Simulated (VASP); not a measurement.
# MnS with LDA: from relaxation to properties, part 3 of 5

Wanted: the relaxed cell of MnS and its properties. The cell is invented: it takes the structure of a Materials Project entry for MnSe (space group 225 there), with some of its atoms replaced by other elements, volume scaled by an estimate. It may not be a known or stable phase. The atoms of the start are displaced at random from the sites of a Fm-3m cell.

VASP 6.6.1, plane waves and PAW; the level of theory is named at each step.

Still holding for the runs below: The cell holds one magnetic atom, so no antiferromagnetic order fits into it. Experiment finds antiferromagnetic order in this phase (below 150 K, arxiv:1108.4537), so this ferromagnetic run describes another state. The k-mesh is coarse for a metal.

So far, moment of the cell, from the last line of the log (μB): step 2 (rough relaxation of the start cell) 3.78; step 3 (relaxing cell and atoms (LDA)) 3.28.

**5. Single point with fields (LDA)**

Level of this step: LDA, spin-polarised from a ferromagnetic start (one magnetic atom a cell); plane waves and PAW (Mn_pv, S) (VASP).

The relaxed cell gets a fresh self-consistent run, on a basis set for its own volume, to fix the density and to check the remaining stress.

Contents of INCAR:

```
SYSTEM = MnS
PREC = Accurate
ENCUT = 400
EDIFF = 1E-06
NELM = 100
ISMEAR = 0
SIGMA = 0.05
LREAL = .FALSE.
ALGO = Normal
GGA = CA
NBANDS = 16
ISPIN = 2
MAGMOM = 4 0
LMAXMIX = 4
LORBIT = 11
LWAVE = .FALSE.
LCHARG = .TRUE.
ISIF = 2
LELF = .TRUE.
LVHAR = .TRUE.
```

Contents of POSCAR:

```
MnS
1.0
    0.0000000000      2.3750075588      2.3750075588
    2.3750075588      0.0000000000      2.3750075588
    2.3750075588      2.3750075588      0.0000000000
Mn S
1 1
Direct
    0.5000000000      0.5000000000      0.5000000000
    0.0000000000      0.0000000000      0.0000000000
```

Contents of KPOINTS:

```
Automatic mesh
0
Gamma
7 7 7
0 0 0
```

Potentials, in the order of the species: Mn_pv and S (LDA family, release 64).

Run with:

```
$ mpirun -np 1 vasp_std
```

The log of the run:

```text
[... set-up lines as in an earlier step ...]
 entering main loop
       N       E                     dE             d eps       ncg     rms          rms(c)
[... 15 cycles as in an earlier step ...]
   1 F= -.15379187E+02 E0= -.15377960E+02  d E =-.245494E-02  mag=     3.2827
```

It took 5 s on 1 MPI rank of Intel Xeon 6975P-C (Granite Rapids), shared host; peak memory 0.13 GiB.

From OUTCAR (step 5):

```text
   NELECT =      19.0000    total number of electrons

 E-fermi :   9.6343

[... 27 parts as in an earlier step ...]

[... 2 further parts left out ...]
```

With spin, VASP writes an ELF for each channel.

This step gave:

```
SCF cycles : 15
```

Valence electrons inside each PAW sphere by angular momentum. Sphere charges, by row:

| atom | s (e) | p (e) | d (e) | tot (e) |
| --- | --- | --- | --- | --- |
| Mn1 | 0.28 | 6.257 | 5.181 | 11.72 |
| S2 | 1.321 | 2.417 | 0 | 3.739 |

Spin density in the ac plane at fractional y = 0.000, with atoms of S within 0.2 Å of it.

Ten even steps from '_' (0.11 × 1e-2 e/Å³) to '@' (1.94 × 1e-2 e/Å³):
```
----##@@##--..__......__..--##@@##
%%##%%@@%%==::..::----::..::==%%@@
@@@@@@@@##==::::--++++==--::::==##
++##%%##++--::::==**####**==::::--
::--====--::....--**%%@@%%**--....
__..::::::..____::++%%@@@@##==::__
____..::::..____..--++%%%%##++--..
__..::--==--::..__..--++****++--..
__..--++****++--..__..::--==--::..
__..--++##%%%%++--..____..::::..__
____::==##@@@@%%++::____..::::::..
::....--**%%@@%%**--....::--====--
++--::::==**####**==::::--++##%%##
@@##==::::--==++++--::::==##@@@@@@
%%@@%%==::..::----::..::==%%@@%%##
--##@@##--..__......__..--##@@##--
__--%%@@++::____________::++@@%%--
```
Columns run along a (3.4 Å), rows up along c (3.4 Å). Atoms in or near the plane, at fractional coordinates: S at (0.00, 0.00).

Valence density in the ac plane at fractional y = 0.000, with atoms of S within 0.2 Å of it. It is the smooth field of the valence electrons, not physical close to the nuclei.

Ten even steps from '0' (-0.2 e/Å³) to '9' (1.1 e/Å³):
```
32699643222346996
86899753322335799
99999753322233579
89998653322223356
56776543322222334
44555443322222233
33333333222222222
22333332222222222
22222222222333332
32222222223333333
43322222233445554
54332222233456776
86533222233568999
99753322233579999
89975332233579986
36996432223469962
03898543223458983
```
Columns run along a (3.4 Å), rows up along c (3.4 Å). Atoms in or near the plane, at fractional coordinates: S at (0.00, 0.00).

Electrostatic potential energy in the ac plane at fractional y = 0.000, with atoms of S within 0.2 Å of it. With pseudopotentials it is smooth inside the atoms' cores, unlike the true potential.

Ten even steps from '_' (-92 eV) to '@' (1 eV):
```
______::**%%@@@@@@@@@@@@@@%%**::__
______::++%%@@@@@@@@@@@@@@@@%%++::
--::::--**%%@@@@@@@@@@@@@@@@@@%%**
##**++**##%%@@@@@@@@@@@@@@@@@@@@%%
@@%%%%%%%%@@@@@@@@@@@@@@@@@@@@@@@@
@@@@@@@@@@@@@@@@@@@@@@@@@@@@@@@@@@
@@@@@@@@@@@@@@@@@@@@@@@@@@@@@@@@@@
@@@@@@@@@@@@@@@@@@@@@@@@@@@@@@@@@@
@@@@@@@@@@@@@@@@@@@@@@@@@@@@@@@@@@
@@@@@@@@@@@@@@@@@@@@@@@@@@@@@@@@@@
@@@@@@@@@@@@@@@@@@@@@@@@@@@@@@@@@@
@@@@@@@@@@@@@@@@@@@@@@@@@@%%%%%%%%
##%%@@@@@@@@@@@@@@@@@@@@%%##**++**
--**%%@@@@@@@@@@@@@@@@@@%%**--::::
__::++%%@@@@@@@@@@@@@@@@%%++::____
____::**%%@@@@@@@@@@@@@@%%**::____
______--##@@@@@@@@@@@@@@@@##--____
```
Columns run along a (3.4 Å; values clipped at the 3rd and 97th percentile), rows up along c (3.4 Å). Atoms in or near the plane, at fractional coordinates: S at (0.00, 0.00).

In this run the pressure is -0.11 GPa, small enough to go on.

**6. Bands along the symmetry lines (LDA)**

This step: LDA, spin-polarised from a ferromagnetic start; plane waves and PAW (Mn_pv, S) (VASP 6.6.1).

The mesh alone shows little of the dispersion and can miss band extrema, so KPOINTS_OPT adds a path through the symmetry points after the self-consistent cycle.

Contents of INCAR:

```
SYSTEM = MnS
PREC = Accurate
ENCUT = 400
EDIFF = 1E-06
NELM = 100
ISMEAR = 0
SIGMA = 0.05
LREAL = .FALSE.
ALGO = Normal
GGA = CA
NBANDS = 22
ISPIN = 2
MAGMOM = 3.055 0.047
LMAXMIX = 4
LORBIT = 11
LWAVE = .FALSE.
LCHARG = .FALSE.
```

POSCAR is that of step 5.

KPOINTS is that of step 5.

Contents of KPOINTS_OPT:

```
Line mode
16
Line-mode
Reciprocal
  0.00000000   0.00000000   0.00000000 GAMMA
  0.50000000   0.00000000   0.50000000 X

  0.50000000   0.00000000   0.50000000 X
  0.50000000   0.25000000   0.75000000 W

  0.50000000   0.25000000   0.75000000 W
  0.37500000   0.37500000   0.75000000 K

  0.37500000   0.37500000   0.75000000 K
  0.00000000   0.00000000   0.00000000 GAMMA

  0.00000000   0.00000000   0.00000000 GAMMA
  0.50000000   0.50000000   0.50000000 L

  0.50000000   0.50000000   0.50000000 L
  0.62500000   0.25000000   0.62500000 U

  0.62500000   0.25000000   0.62500000 U
  0.50000000   0.25000000   0.75000000 W

  0.50000000   0.25000000   0.75000000 W
  0.50000000   0.50000000   0.50000000 L

  0.50000000   0.50000000   0.50000000 L
  0.37500000   0.37500000   0.75000000 K

  0.62500000   0.25000000   0.62500000 U
  0.50000000   0.00000000   0.50000000 X
```

Run with:

```
$ mpirun -np 1 vasp_std
```

The log of the run:

```text
[... set-up lines as in an earlier step ...]
 entering main loop
       N       E                     dE             d eps       ncg     rms          rms(c)
DAV:   1     0.138578384691E+03    0.13858E+03   -0.83603E+03  1776   0.809E+02
DAV:   2    -0.101577027038E+02   -0.14874E+03   -0.13985E+03  1862   0.256E+02
DAV:   3    -0.165410481684E+02   -0.63833E+01   -0.62964E+01  2060   0.566E+01
DAV:   4    -0.165923727610E+02   -0.51325E-01   -0.51305E-01  1904   0.524E+00
DAV:   5    -0.165928907766E+02   -0.51802E-03   -0.51801E-03  2084   0.522E-01    0.149E+01
DAV:   6    -0.160030121045E+02    0.58988E+00   -0.59517E+00  1964   0.313E+01    0.116E+01
DAV:   7    -0.153972941712E+02    0.60572E+00   -0.14421E+00  1934   0.178E+01    0.621E+00
DAV:   8    -0.153809073287E+02    0.16387E-01   -0.34342E-02  2044   0.172E+00    0.336E+00
DAV:   9    -0.153792638566E+02    0.16435E-02   -0.10136E-02  2512   0.858E-01    0.655E-01
DAV:  10    -0.153786933154E+02    0.57054E-03   -0.44988E-03  1934   0.681E-01    0.344E-01
DAV:  11    -0.153790982604E+02   -0.40494E-03   -0.15163E-04  2144   0.128E-01    0.192E-01
DAV:  12    -0.153791832316E+02   -0.84971E-04   -0.98508E-05  2378   0.969E-02    0.873E-02
DAV:  13    -0.153791868999E+02   -0.36683E-05   -0.43193E-05  2142   0.329E-02    0.386E-02
DAV:  14    -0.153791866014E+02    0.29852E-06   -0.43823E-06  1766   0.216E-02
   1 F= -.15379187E+02 E0= -.15377962E+02  d E =-.245015E-02  mag=     3.2822
 Start KPOINTS_OPT (optional k-point list driver)
k-point batch [1-20\160]
       N       E                     dE             ncg
DAV:   1    -0.472370316307E+03   -0.88670E+04     1768
DAV:   2    -0.333989296094E+04   -0.28675E+04     1904
DAV:   3    -0.345756867397E+04   -0.11768E+03     2026
DAV:   4    -0.345852339012E+04   -0.95472E+00     1934
DAV:   5    -0.345853404345E+04   -0.10653E-01     2008
DAV:   6    -0.345853425974E+04   -0.21629E-03     2100
DAV:   7    -0.345853426512E+04   -0.53804E-05     1994
DAV:   8    -0.345853426525E+04   -0.13019E-06     1298
[...]
k-point batch [141-160\160]
       N       E                     dE             ncg
DAV:   1    -0.570955326522E+03   -0.14475E+05     1782
DAV:   2    -0.341091747612E+04   -0.28400E+04     1802
DAV:   3    -0.352663806610E+04   -0.11572E+03     2120
DAV:   4    -0.352763767917E+04   -0.99961E+00     2066
DAV:   5    -0.352764969890E+04   -0.12020E-01     2114
DAV:   6    -0.352764995318E+04   -0.25428E-03     2268
DAV:   7    -0.352764995956E+04   -0.63713E-05     2066
DAV:   8    -0.352764995971E+04   -0.15167E-06     1508
```

It took 26 s on 1 MPI rank; peak memory 0.16 GiB.

OUTCAR, selected parts (step 6):

```text
   k-points           NKPTS =     20   k-points in BZ     NKDIM =     20   number of bands    NBANDS=     22

   NELECT =      19.0000    total number of electrons

 E-fermi :   9.6339

 spin component 1
 k-point     1 :       0.0000    0.0000    0.0000
  band No.  band energies     occupation
    ...
      8       6.7690      1.00000
      9       6.7690      1.00000
     10       7.7037      1.00000
     11       7.7037      1.00000
     12       7.7037      1.00000
     13      14.1357      0.00000
     14      19.3297      0.00000
     15      19.3297      0.00000
     16      19.3297      0.00000
     17      20.7437      0.00000
    ...

 k-point     2 :       0.1429    0.0000    0.0000
  band No.  band energies     occupation
    ...
      8       6.8120      1.00000
      9       6.8120      1.00000
     10       7.6727      1.00000
     11       8.9297      1.00000
     12       8.9297      1.00000
     13      15.1219      0.00000
     14      17.8978      0.00000
     15      19.1215      0.00000
     16      19.1215      0.00000
     17      21.4953      0.00000
    ...

  Total       -0.0044297     -0.0044297     -0.0044297      0.0000000     -0.0000000     -0.0000000
  in kB       -0.2648876     -0.2648876     -0.2648876      0.0000000     -0.0000000     -0.0000000
  external PRESSURE =      -0.2648876 kB  Pullay stress =       0.0000000 kB

 POSITION                                       TOTAL-FORCE (eV/Angst)
 -----------------------------------------------------------------------------------
      2.37501      2.37501      2.37501         0.000000     -0.000000      0.000000
      0.00000      0.00000      0.00000        -0.000000      0.000000     -0.000000
 -----------------------------------------------------------------------------------
    total drift:                                0.000000     -0.000000      0.000000

  FREE ENERGIE OF THE ION-ELECTRON SYSTEM (eV)
  ---------------------------------------------------
  free  energy   TOTEN  =       -15.3791866014 eV

  energy  without entropy=      -15.3767364473  energy(sigma->0) =      -15.37796152

 magnetization (x)
# of ion       s       p       d       tot
------------------------------------------
    1        0.048   0.033   2.973   3.055
    2        0.017   0.030   0.000   0.047
--------------------------------------------------
tot          0.066   0.063   2.973   3.102

[... 8 parts as in an earlier step ...]

[... 13 further parts left out ...]
```

Numbers from this step:

* SCF cycles: 14
* bands: 22
* pressure: -0.02649 GPa
* moment of the cell, from the last line of the log: 3.282 μB

Spin up. Electronic bands along the path, in eV, zero at the Fermi level; # counts the bands kept:

| point | #5 | #6 | #7 | #8 | #9 | #10 | #11 |
| --- | --- | --- | --- | --- | --- | --- | --- |
| Γ | -2.87 | -1.93 | -1.93 | -1.93 | 4.50 | 9.70 | 9.70 |
| 0.47 of the way | -2.65 | -1.19 | -1.19 | -0.21 | 5.82 | 7.28 | 8.73 |
| X | -2.38 | -1.69 | -1.69 | -0.87 | 2.05 | 6.44 | 12.93 |
| 0.47 of the way | -1.74 | -1.68 | -1.68 | -0.94 | 3.37 | 6.71 | 10.91 |
| W | -1.89 | -1.68 | -1.25 | -1.16 | 6.25 | 8.11 | 8.11 |
| 0.53 of the way | -1.83 | -1.56 | -1.07 | -0.89 | 4.78 | 7.43 | 9.30 |
| K | -1.84 | -1.50 | -1.03 | -0.53 | 3.87 | 7.35 | 9.94 |
| 0.53 of the way | -2.26 | -1.31 | -1.11 | 1.45 | 5.99 | 7.23 | 8.14 |
| Γ | -2.87 | -1.93 | -1.93 | -1.93 | 4.50 | 9.70 | 9.70 |
| 0.53 of the way | -2.46 | -1.81 | 0.62 | 0.62 | 4.97 | 8.08 | 8.08 |
| L | -1.95 | -1.42 | 2.10 | 2.10 | 3.22 | 5.94 | 5.94 |
| 0.47 of the way | -1.94 | -1.53 | 0.34 | 1.09 | 4.40 | 6.46 | 7.65 |
| U | -1.84 | -1.50 | -1.03 | -0.53 | 3.87 | 7.35 | 9.94 |
| 0.47 of the way | -1.83 | -1.56 | -1.07 | -0.89 | 4.78 | 7.43 | 9.30 |
| W | -1.89 | -1.68 | -1.25 | -1.16 | 6.25 | 8.11 | 8.11 |
| 0.47 of the way | -2.01 | -1.58 | -0.09 | 0.25 | 5.55 | 5.98 | 8.73 |
| L | -1.95 | -1.42 | 2.10 | 2.10 | 3.22 | 5.94 | 5.94 |
| 0.47 of the way | -1.94 | -1.53 | 0.34 | 1.09 | 4.40 | 6.46 | 7.65 |
| K | -1.84 | -1.50 | -1.03 | -0.53 | 3.87 | 7.35 | 9.94 |
| jump to U | -1.84 | -1.50 | -1.03 | -0.53 | 3.87 | 7.35 | 9.94 |
| 0.47 of the way | -1.73 | -1.68 | -1.63 | -0.91 | 2.82 | 6.62 | 11.57 |
| X | -2.38 | -1.69 | -1.69 | -0.87 | 2.05 | 6.44 | 12.93 |

Of the projections kept (Mn, S), the largest for each band there; the rest of the weight can lie on other orbitals:

| point | #5 | #6 | #7 | #8 | #9 | #10 | #11 |
| --- | --- | --- | --- | --- | --- | --- | --- |
| Γ | Mn 1.00 | S 0.93 | S 0.93 | S 0.93 | S 0.60 | Mn 1.00 | Mn 1.00 |
| X | Mn 1.00 | Mn 1.00 | Mn 1.00 | Mn 0.95 | Mn 0.85 | Mn 1.00 | S 0.83 |
| W | Mn 0.91 | Mn 1.00 | Mn 0.95 | Mn 0.95 | Mn 0.61 | Mn 0.51 | Mn 0.51 |
| K | Mn 1.00 | Mn 0.96 | Mn 0.95 | Mn 0.80 | Mn 0.82 | Mn 0.63 | S 0.81 |
| Γ | Mn 1.00 | S 0.93 | S 0.93 | S 0.93 | S 0.60 | Mn 1.00 | Mn 1.00 |
| L | Mn 1.00 | Mn 0.95 | Mn 0.62 | Mn 0.62 | Mn 0.51 | Mn 1.00 | Mn 1.00 |

Spin down. The electronic bands at the labelled points (eV, zero at the Fermi level; # counts the bands kept):

| point | #1 | #2 | #3 | #4 | #5 | #6 | #7 | #8 |
| --- | --- | --- | --- | --- | --- | --- | --- | --- |
| Γ | -1.73 | -1.73 | -1.73 | -0.81 | -0.81 | -0.81 | -0.70 | -0.70 |
| 0.47 of the way | -5.50 | -3.25 | -3.25 | -1.59 | -0.42 | 0.94 | 0.94 | 1.61 |
| X | -7.07 | -3.84 | -3.84 | -2.41 | -0.06 | 1.06 | 1.06 | 1.38 |
| 0.47 of the way | -6.87 | -4.86 | -4.62 | -1.20 | 0.38 | 0.98 | 1.06 | 1.33 |
| W | -6.12 | -6.12 | -5.34 | 0.37 | 0.37 | 0.70 | 1.06 | 1.22 |
| 0.53 of the way | -6.50 | -6.08 | -4.74 | -0.35 | 0.76 | 0.97 | 1.09 | 1.30 |
| K | -6.61 | -6.16 | -4.32 | -0.71 | 0.85 | 1.13 | 1.20 | 1.37 |
| 0.53 of the way | -5.67 | -4.14 | -4.00 | -0.22 | 0.06 | 0.69 | 0.88 | 3.02 |
| Γ | -1.73 | -1.73 | -1.73 | -0.81 | -0.81 | -0.81 | -0.70 | -0.70 |
| 0.53 of the way | -5.76 | -3.81 | -3.81 | -0.07 | -0.07 | 0.24 | 2.14 | 2.14 |
| L | -8.20 | -4.58 | -4.58 | 0.69 | 0.69 | 1.09 | 3.55 | 3.89 |
| 0.47 of the way | -7.73 | -5.20 | -4.52 | 0.34 | 0.70 | 0.92 | 2.30 | 2.84 |
| U | -6.61 | -6.16 | -4.32 | -0.71 | 0.85 | 1.13 | 1.20 | 1.37 |
| 0.47 of the way | -6.50 | -6.08 | -4.74 | -0.35 | 0.76 | 0.97 | 1.09 | 1.30 |
| W | -6.12 | -6.12 | -5.34 | 0.37 | 0.37 | 0.70 | 1.06 | 1.22 |
| 0.47 of the way | -7.40 | -5.47 | -4.62 | 0.37 | 0.45 | 0.94 | 2.00 | 2.09 |
| L | -8.20 | -4.58 | -4.58 | 0.69 | 0.69 | 1.09 | 3.55 | 3.89 |
| 0.47 of the way | -7.73 | -5.20 | -4.52 | 0.34 | 0.70 | 0.92 | 2.30 | 2.84 |
| K | -6.61 | -6.16 | -4.32 | -0.71 | 0.85 | 1.13 | 1.20 | 1.37 |
| jump to U | -6.61 | -6.16 | -4.32 | -0.71 | 0.85 | 1.13 | 1.20 | 1.37 |
| 0.47 of the way | -6.94 | -4.92 | -4.03 | -1.62 | 0.40 | 1.00 | 1.08 | 1.34 |
| X | -7.07 | -3.84 | -3.84 | -2.41 | -0.06 | 1.06 | 1.06 | 1.38 |

Of the projections kept (Mn, S), the largest for each band there; the rest of the weight can lie on other orbitals:

| point | #1 | #2 | #3 | #4 | #5 | #6 | #7 | #8 |
| --- | --- | --- | --- | --- | --- | --- | --- | --- |
| Γ | S 0.94 | S 0.94 | S 0.94 | Mn 1.00 | Mn 1.00 | Mn 1.00 | Mn 1.00 | Mn 1.00 |
| X | S 0.77 | S 0.86 | S 0.86 | Mn 1.00 | Mn 1.00 | Mn 1.00 | Mn 1.00 | Mn 0.98 |
| W | S 0.72 | S 0.72 | S 0.62 | Mn 0.92 | Mn 0.92 | Mn 0.99 | Mn 1.00 | Mn 0.96 |
| K | S 0.74 | S 0.65 | S 0.66 | Mn 0.92 | Mn 1.00 | Mn 0.97 | Mn 0.97 | Mn 0.90 |
| Γ | S 0.94 | S 0.94 | S 0.94 | Mn 1.00 | Mn 1.00 | Mn 1.00 | Mn 1.00 | Mn 1.00 |
| L | S 0.60 | S 0.53 | S 0.53 | Mn 1.00 | Mn 1.00 | Mn 0.96 | S 0.51 | Mn 0.72 |

The electronic bands as a text plot (rows in eV, shown from -8.0 to 6.5 only):

```
    6.2 | *            *     *      **                  *
    5.6 |    *      *     ***   *  *  *         *    *
    5.0 |*    *         **       **    *    ****      *    ***
    4.4 |                               *  *           * **   *
    3.8 |      *   *        *            **            ***     *
    3.2 |       ***        * *          *  *          ** **     *
    2.6 |                 *   *        *    *        **   **
    2.0 |    ****        *     *      *      **      *     **
    1.4 |   *****************        *    *   *******   *   *****
    0.8 |  **     ***************   *  *************************
    0.1 | **    **** **   *******    ***    **   *****     **  **
   -0.5 |*******    *  ***    ********        ***            *
   -1.1 |***                     **                           *
   -1.7 |*  ***    *             **                            *
   -2.3 |**    ****             ** *                            *
   -2.9 |  **                   *   *
   -3.5 | *  ***              ***   **
   -4.1 |  *    ***          *        **       *             ****
   -4.7 |          *   ******* *     *  ******* *   *********  *
   -5.3 |   *       ***     * *             *    *** **    *
   -5.9 |    *       **** ** *        *      ********       * *
   -6.5 |     **    ******                    **** *         **
   -7.1 |       ****      ***          *     *      *       *  **
   -7.7 |                               *   *        **   **
         Γ       X    W  K        Γ      L     U  W     L   K|U X
```

There is no gap at this level.

Spin up: of the bands kept, 2 cross the Fermi level on this path. Spin down: of the bands kept, 5 cross the Fermi level on this path.

(Continued in part 4 of 5.)

[Lines on the potential files, build, host, timing and source positions are cut from VASP's logs without a mark.]

[Logs are printed without paths, hosts, clocks, repeated set-up lines and the standing remarks that a program may print on its own settings, such as how far it seeks lower states.]

[Hosts, paths, dates, database ids (printed as entryN), source tags and the programs' standing remarks are cut or masked in the printed files.]

[A measured line is paired with the nearest computed mode of its activity, which favours agreement.]

[In band tables of VASP the shares of atoms and orbitals are scaled to a sum of 1 inside the atoms' spheres.]
